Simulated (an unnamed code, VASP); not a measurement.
## NaH: VASP beside the unnamed code

One calculation is typed for both programs; each brings its own data sets and cutoff. How far apart do they land?

Main program and level: unnamed code; plane waves, with VASP 6.6.1 beside it; single point at PBEsol.

**1. Starting point**

The structure is cubic, space group Fm-3m (No. 225). The conventional cell has a = 4.880 Å, b = 4.880 Å, c = 4.880 Å, α = 90.00°, β = 90.00°, γ = 90.00°. Na has 6 H at 2.44 Å nearest. Nearest to H lie 6 Na at 2.44 Å. Farther neighbours are not listed.

**2. The unnamed code: single point, PBEsol**

The unnamed code runs on its default PAW (the set named soft_2) files.

A single point gives forces, pressure and levels at one fixed geometry, so differences don't come from the geometry; what else differs is listed under the comparison.

File input.yaml:

```yaml
crystal:
  lattice:
    - [0.0, 2.44, 2.44]
    - [2.44, 0.0, 2.44]
    - [2.44, 2.44, 0.0]
  atoms:
    - { symbol: Na, position: [0.0, 0.0, 0.0] }
    - { symbol: H, position: [0.5, 0.5, 0.5] }
hamiltonian:
  xc: pbesol
  pseudopotentials: { kind: paw }
kpoints:
  mp_grid: { grid: [8, 8, 8] }
scf:
  occupations: { method: gaussian, width: 0.05 }
  n_extra_bands: 4
output:
  forces: true
  stress: true
  eigenvalues: true
```

Run with:

```console
dft run input.yaml --threads 2 --pin off --max-ram 4608MiB --backend cpu --events-out ev --progress --plain --runs-dir out
```

Numbers of over 12 decimals in the logs are rounded to 6 here.

Output:

```text
scf.n_extra_bands = 4 over 5 filled bands (N_el = 10.0): the run solves 9 bands
Engine: dft, aarch64-unknown-linux-gnu
Pseudopotentials: kind: paw
Pseudopotential: Na, paw, valence charge 9, recommended cutoff 420 eV (normal), Na.paw
Pseudopotential: H, paw, valence charge 1, recommended cutoff 420 eV (normal), H.paw
Functional definition: PBEsol
  exchange = pbesol_x
  correlation = pbesol_c
Crystal: 2 atoms, lattice volume = 29.054 Å³
Basis set: ecut = 420 eV, 537 PW (Γ), exchange–correlation on 48×48×48 points (8 copies of the dense FFT grid, shifted against one another)
Bands: 9, of which v1, the nominal top of the filled ones, is band 5 counted from 1 (4 counted from 0)
Symmetry: 48 space group operations
Space group: Fm-3m (ITA 225), of the structure as read, at distance tolerance 3.1e-5 Å
k-points: 29 of 512
Non-local potential: Na, projectors of the file, l = 0: 3, l = 1: 2, l = 2: 1
Non-local potential: H, projectors of the file, l = 0: 2, l = 1: 1
PAW form: soft (Blöchl's): semilocal exchange-correlation on the pseudo side does not see the compensation charge
PAW frozen core: Na, regenerated for the run's functional, and the local potential with it (the file was generated under x = pbe(κ = 0.804, μ = 0.219515), c = pbe(β = 0.066725))
PAW one-centre angular grid: Na, 110 points (default); XC on 64 Gauss nodes
PAW one-centre angular grid: H, 110 points (default); XC on 64 Gauss nodes
Initial density: superposition of atomic densities (neutral atoms: chi_scale 0, normalization atom), corrected by the library's trained network
Initial wavefunctions: pseudopotential atomic-orbital guess
Functional: x = pbesol(κ = 0.804, μ = 0.123457), c = pbesol(β = 0.046)
SCF iter   1: F=—  HF=-1491.908769 eV  |F-HF|=—  |Δ(HF+E_count)|=         —  Δρ=6.35e-3  dr2=1.02e-2  ethr=1.77e-3  ⟨swp⟩=5.1  Hψ=1686  notcnv=0
preconditioner: auto → none  [insulator: Δε(μ)=3.422 eV  Ē_g=10.742 eV  σ=0.050 eV  W_gap=1.00  n_scr=8 (ndim 8)  ℏωp=9.7 eV  f_vac=0.000  D(μ)=0.00/eV (n_scr^D=0)  ε∞_Penn≈1.8]
SCF iter   2: F=—  HF=-1491.904864 eV  |F-HF|=—  |Δ(HF+E_count)|=   3.91e-3  Δρ=1.80e-3  dr2=8.49e-4  ethr=1.02e-4  ⟨swp⟩=1.6  Hψ=509  notcnv=0
SCF iter   3: F=—  HF=-1491.904592 eV  |F-HF|=—  |Δ(HF+E_count)|=   2.71e-4  Δρ=8.17e-5  dr2=1.14e-6  ethr=8.49e-6  ⟨swp⟩=1.9  Hψ=287  notcnv=0
SCF iter   4: F=—  HF=-1491.904580 eV  |F-HF|=—  |Δ(HF+E_count)|=   1.23e-5  Δρ=2.04e-5  dr2=9.05e-8  ethr=1.14e-8  ⟨swp⟩=2.9  Hψ=402  notcnv=0
iter 5 did not close the SCF: its close was put off for the readings that it lacked (scf_convergence_deferred on its scf_iter line)
SCF iter   5: F=-1491.904580 eV  HF=-1491.904580 eV  |F-HF|=2.56e-10  |Δ(HF+E_count)|=   1.72e-7  Δρ=3.69e-6  dr2=2.96e-9  ethr=9.05e-10  ⟨swp⟩=2.0  Hψ=290  notcnv=0
SCF iter   6: F=-1491.904580 eV  HF=-1491.904580 eV  |F-HF|=3.12e-11  |Δ(HF+E_count)|=  9.67e-10  Δρ=4.59e-7  dr2=1.69e-11  ethr=2.96e-11  ⟨swp⟩=1.7  Hψ=777  notcnv=0
SCF 1 converged in 6 iterations: F = -1491.904580 eV  dr2 = 1.69e-11
  greatest PAW one-centre occupation: 0.999 electrons in one spin orbital (limit 2), on the Na atom at site 0 (counted from 0), in its partial waves of l = 0
SCF converged after 6 iterations
Free energy (F): -1491.904580 eV
Harris-Foulkes:  -1491.904580 eV  (|F-HF|=3.12e-11)
Internal energy: -1491.904580 eV  (E = F + TS)
E sigma→0 (E₀):  -1491.904580 eV
Fermi energy:    2.459213 eV
--- Per-component energies (eV) ---
  E_band       = -227.850362
  E_kinetic    = 133.529084
  E_local      = -1338.195954  (includes V_loc(G=0)·N_el)
  E_nonlocal   = 117.197941
  E_hartree    = 479.959319
  E_xc         = -47.033685
  E_vxc        = -60.903953  (∫ρ·V_xc dr)
  E_paw        = -253.795587  (= ΣΔE_a)
  E_vpaw       = -39.394974  (= ΣTr[D̂ρ^β])
  E_aug_tail   = -0.001164  (compensation charges beyond the density's cutoff)
  E_ewald      = -583.619228
  E_core_change = 0.054694  (= ΣΔE_core)
  E_smearing   = -0.000000  (= −TS)
  E_closure    = 0.000000  (closes the sum)
  Σ components = -1491.904580   (vs F -1491.904580, Δ=0.00e0)
--- Forces (eV/Å), atoms counted from 1 ---
  atom   1  Na    -0.00000000     0.00000000     0.00000000
  atom   2  H      0.00000000    -0.00000000    -0.00000000
  max |Σ_I F_I| component: 1.26e-30 eV/Å
--- Stress (GPa, compression-positive) ---
       -1.185596       0.000000      -0.000000
        0.000000      -1.185596      -0.000000
       -0.000000       0.000000      -1.185596
  P = ⅓ Tr σ = -1.1856 GPa (-11.856 kbar)
--- Band table (eV; the first three rows and the last of 29) ---
  k-point 0: bands = ["-49.3119", "-21.3595", "-21.3595", "-21.3595", "-2.9311", "10.8628", "15.8587", "15.8587", "15.8587"]
  k-point 1: bands = ["-49.3110", "-21.3724", "-21.3610", "-21.3610", "-2.6673", "9.9863", "13.2869", "15.0821", "15.0821"]
  k-point 2: bands = ["-49.3088", "-21.4033", "-21.3648", "-21.3648", "-1.9153", "7.6784", "11.8573", "14.3220", "14.3220"]
  k-point 28: bands = ["-49.3039", "-21.4132", "-21.4132", "-21.3910", "0.6979", "6.4285", "6.4285", "8.7633", "16.6221"]
```

Elapsed: 0.81 s, on 2 threads of Arm Neoverse N1, shared host; peak memory 0.25 GiB; 1.2 s of CPU time.

The column dr2 measures how far the density is from self-consistency, as an energy; F and HF (Harris–Foulkes) agree once it is small.

The run ends at a pressure of -1.19 GPa.

**3. VASP: single point, PBEsol**

The same cell, functional, mesh and smearing now go to VASP, with its own data sets and cutoff.

Lines of VASP's logs that name or quote its potential files are left out.

File INCAR:

```
SYSTEM = NaH
PREC = Accurate
ENCUT = 400
EDIFF = 1E-05
NELM = 100
ISMEAR = 0
SIGMA = 0.05
LREAL = .FALSE.
ALGO = Normal
GGA = PS
NBANDS = 10
LORBIT = 11
LWAVE = .FALSE.
LCHARG = .FALSE.
KPAR = 4
```

File POSCAR:

```
NaH
1.0
    0.0000000000      2.4400000000      2.4400000000
    2.4400000000      0.0000000000      2.4400000000
    2.4400000000      2.4400000000      0.0000000000
Na H
1 1
Direct
    0.0000000000      0.0000000000      0.0000000000
    0.5000000000      0.5000000000      0.5000000000
```

File KPOINTS:

```
Automatic mesh
0
Gamma
8 8 8
0 0 0
```

Potentials, in the order of the species: Na_pv and H (PBE family, release 64).

Run with:

```console
mpirun -np 4 vasp_std
```

Output:

```text
[banner, memory and clock lines left out]
running    4 mpi-ranks, on    1 nodes
 distrk:  each k-point on    1 cores,    4 groups
 distr:  one band on    1 cores,    1 groups

 POSCAR found type information on POSCAR NaH
 POSCAR found :  2 types and       2 ions
|                                                                             |
|               ----> ADVICE to this user running VASP <----                  |
|                                                                             |
|     You enforced a specific xc type in the INCAR file but a different       |
|     [... a line on the potential file left out ...]
|     I HOPE YOU KNOW WHAT YOU ARE DOING!                                     |
|                                                                             |

 LDA part: xc-table for (Slater+PW92), standard interpolation
 POSCAR, INCAR and KPOINTS ok, starting setup
 FFT: planning ... GRIDC
 FFT: planning ... GRID_SOFT
 FFT: planning ... GRID
 WAVECAR not read
 entering main loop
       N       E                     dE             d eps       ncg     rms          rms(c)
DAV:   1     0.255668919636E+02    0.25567E+02   -0.41368E+03   592   0.668E+02
DAV:   2    -0.466183413555E+01   -0.30229E+02   -0.30008E+02   596   0.159E+02
DAV:   3    -0.544217657551E+01   -0.78034E+00   -0.77947E+00   706   0.280E+01
DAV:   4    -0.544706571996E+01   -0.48891E-02   -0.48888E-02   676   0.209E+00
DAV:   5    -0.544711608412E+01   -0.50364E-04   -0.50363E-04   644   0.223E-01    0.286E+00
DAV:   6    -0.515389033711E+01    0.29323E+00   -0.30741E-01   718   0.344E+00    0.132E+00
DAV:   7    -0.507519794356E+01    0.78692E-01   -0.27255E-01   636   0.239E+00    0.328E-01
DAV:   8    -0.507778950063E+01   -0.25916E-02   -0.68781E-03   644   0.104E+00    0.589E-02
DAV:   9    -0.507777831810E+01    0.11183E-04   -0.67207E-04   716   0.334E-01    0.173E-02
DAV:  10    -0.507777053450E+01    0.77836E-05   -0.35356E-05   646   0.438E-02
   1 F= -.50777705E+01 E0= -.50777705E+01  d E =-.509572E-14
```

From OUTCAR (step 3):

```text
ion  position               nearest neighbor table
   1  0.000  0.000  0.000-
   2  0.500  0.500  0.500-

  LATTYP: Found a face centered cubic cell.
 ALAT       =     4.8800000000

 Subroutine GETGRP returns: Found 48 space group operations
 (whereof 48 operations were pure point group operations)

The static configuration has the point symmetry O_h .

 Found     29 irreducible k-points:

   k-points           NKPTS =     29   k-points in BZ     NKDIM =     29   number of bands    NBANDS=     10

   dimension x,y,z NGX =    24 NGY =   24 NGZ =   24
   dimension x,y,z NGXF=    48 NGYF=   48 NGZF=   48

   ENCUT  =  400.0 eV  29.40 Ry    5.42 a.u.   5.63  5.63  5.63*2*pi/ulx,y,z

   NELECT =       8.0000    total number of electrons

 k-points in reciprocal lattice and weights: Automatic mesh
   0.00000000  0.00000000  0.00000000       0.002
   0.12500000  0.00000000  0.00000000       0.016
   0.25000000  0.00000000  0.00000000       0.016
   0.37500000  0.00000000  0.00000000       0.016
   0.50000000  0.00000000  0.00000000       0.008
   0.12500000  0.12500000  0.00000000       0.012
   0.25000000  0.12500000  0.00000000       0.047
   0.37500000  0.12500000  0.00000000       0.047
   0.50000000  0.12500000  0.00000000       0.047
[...]
-0.37500000  0.50000000  0.12500000       0.023
  -0.25000000  0.50000000  0.25000000       0.012

 average (electrostatic) potential at core
       1 -48.9357       2 -33.8053

 E-fermi :  -0.9322

 k-point     1 :       0.0000    0.0000    0.0000
  band No.  band energies     occupation
      1     -23.2319      2.00000
      2     -23.2319      2.00000
      3     -23.2319      2.00000
      4      -4.8242      2.00000
      5       8.9771      0.00000
      6      13.9969      0.00000
      7      13.9969      0.00000
      8      13.9969      0.00000
      9      14.8775      0.00000
    ...

 k-point     2 :       0.1250    0.0000    0.0000
  band No.  band energies     occupation
      1     -23.2448      2.00000
      2     -23.2335      2.00000
      3     -23.2335      2.00000
      4      -4.5590      2.00000
      5       8.1025      0.00000
      6      11.4109      0.00000
      7      13.2113      0.00000
      8      13.2113      0.00000
      9      15.8510      0.00000
    ...

 k-point     3 :       0.2500    0.0000    0.0000
  band No.  band energies     occupation
      1     -23.2757      2.00000
      2     -23.2372      2.00000
      3     -23.2371      2.00000
      4      -3.8033      2.00000
      5       5.7958      0.00000
      6       9.9770      0.00000
      7      12.4507      0.00000
      8      12.4507      0.00000
      9      15.7936      0.00000
    ...

  Total       -0.3029272     -0.3029272     -0.3029272     -0.0000000     -0.0000000      0.0000000
  in kB      -16.7051139    -16.7051139    -16.7051139     -0.0000000     -0.0000000      0.0000000
  external PRESSURE =     -16.7051139 kB  Pullay stress =       0.0000000 kB

  energy-cutoff  :      400.00
  volume of cell :       29.05
      direct lattice vectors                 reciprocal lattice vectors
     0.000000000  2.440000000  2.440000000    -0.204918033  0.204918033  0.204918033
     2.440000000  0.000000000  2.440000000     0.204918033 -0.204918033  0.204918033
     2.440000000  2.440000000  0.000000000     0.204918033  0.204918033 -0.204918033

 POSITION                                       TOTAL-FORCE (eV/Angst)
 -----------------------------------------------------------------------------------
      0.00000      0.00000      0.00000         0.000000      0.000000     -0.000000
      2.44000      2.44000      2.44000         0.000000      0.000000      0.000000
 -----------------------------------------------------------------------------------
    total drift:                                0.000000     -0.000000     -0.000000

  FREE ENERGIE OF THE ION-ELECTRON SYSTEM (eV)
  ---------------------------------------------------
  free  energy   TOTEN  =        -5.0777705345 eV

  energy  without entropy=       -5.0777705345  energy(sigma->0) =       -5.07777053

 total charge
# of ion       s       p       d       tot
------------------------------------------
    1        0.060   5.988   0.000   6.047
    2        0.498   0.001   0.000   0.498
--------------------------------------------------
tot          0.557   5.988   0.000   6.546

[... 3 further parts left out ...]
```

The run ends at a pressure of -1.67 GPa.

**4. Comparison**

Known differences besides the potentials themselves: the data sets hold 10 valence electrons in the unnamed code (default PAW (the set named soft_2) files) and 8 in VASP; the cutoff is 420 eV in the unnamed code and 400 eV in VASP; the unnamed code makes its cores anew for this functional, VASP keeps those of its PBE data sets; VASP leaves aspherical gradient terms in its spheres out (LASPH is not set), the unnamed code keeps them. Total energies have different zeros and are not compared.

Compared:

```
                                        quantity  unnamed  VASP  difference
                                  pressure (GPa)   -1.19  -1.67       +0.48
pressure without the unnamed code's Pulay correction (GPa)   -1.24  -1.67       +0.43
                          gap on the k mesh (eV)   3.522  3.516      +0.007
```

A gap on the mesh is an upper bound, since the band edges may lie between its points. The unnamed code's pressure holds a Pulay correction of 0.06 GPa; VASP's holds none.

**5. Outcome**

```
difference in gap on the k mesh (single point, PBEsol) : 0.0066 eV
```

The difference in gap on the k mesh is 0.0066 eV (single point, PBEsol), within the 0.08 eV picked in this series as the mark of a large difference. How closely two codes agree says nothing of how well the functional describes the real material.

[Lines on the potential files, build, host, timing and source positions are cut from VASP's logs without a mark.]

[Logs are printed without paths, hosts, clocks, repeated set-up lines and the standing remarks that a program may print on its own settings, such as how far it seeks lower states.]

[Hosts, paths, dates, database ids (printed as entryN), source tags and the programs' standing remarks are cut or masked in the printed files.]
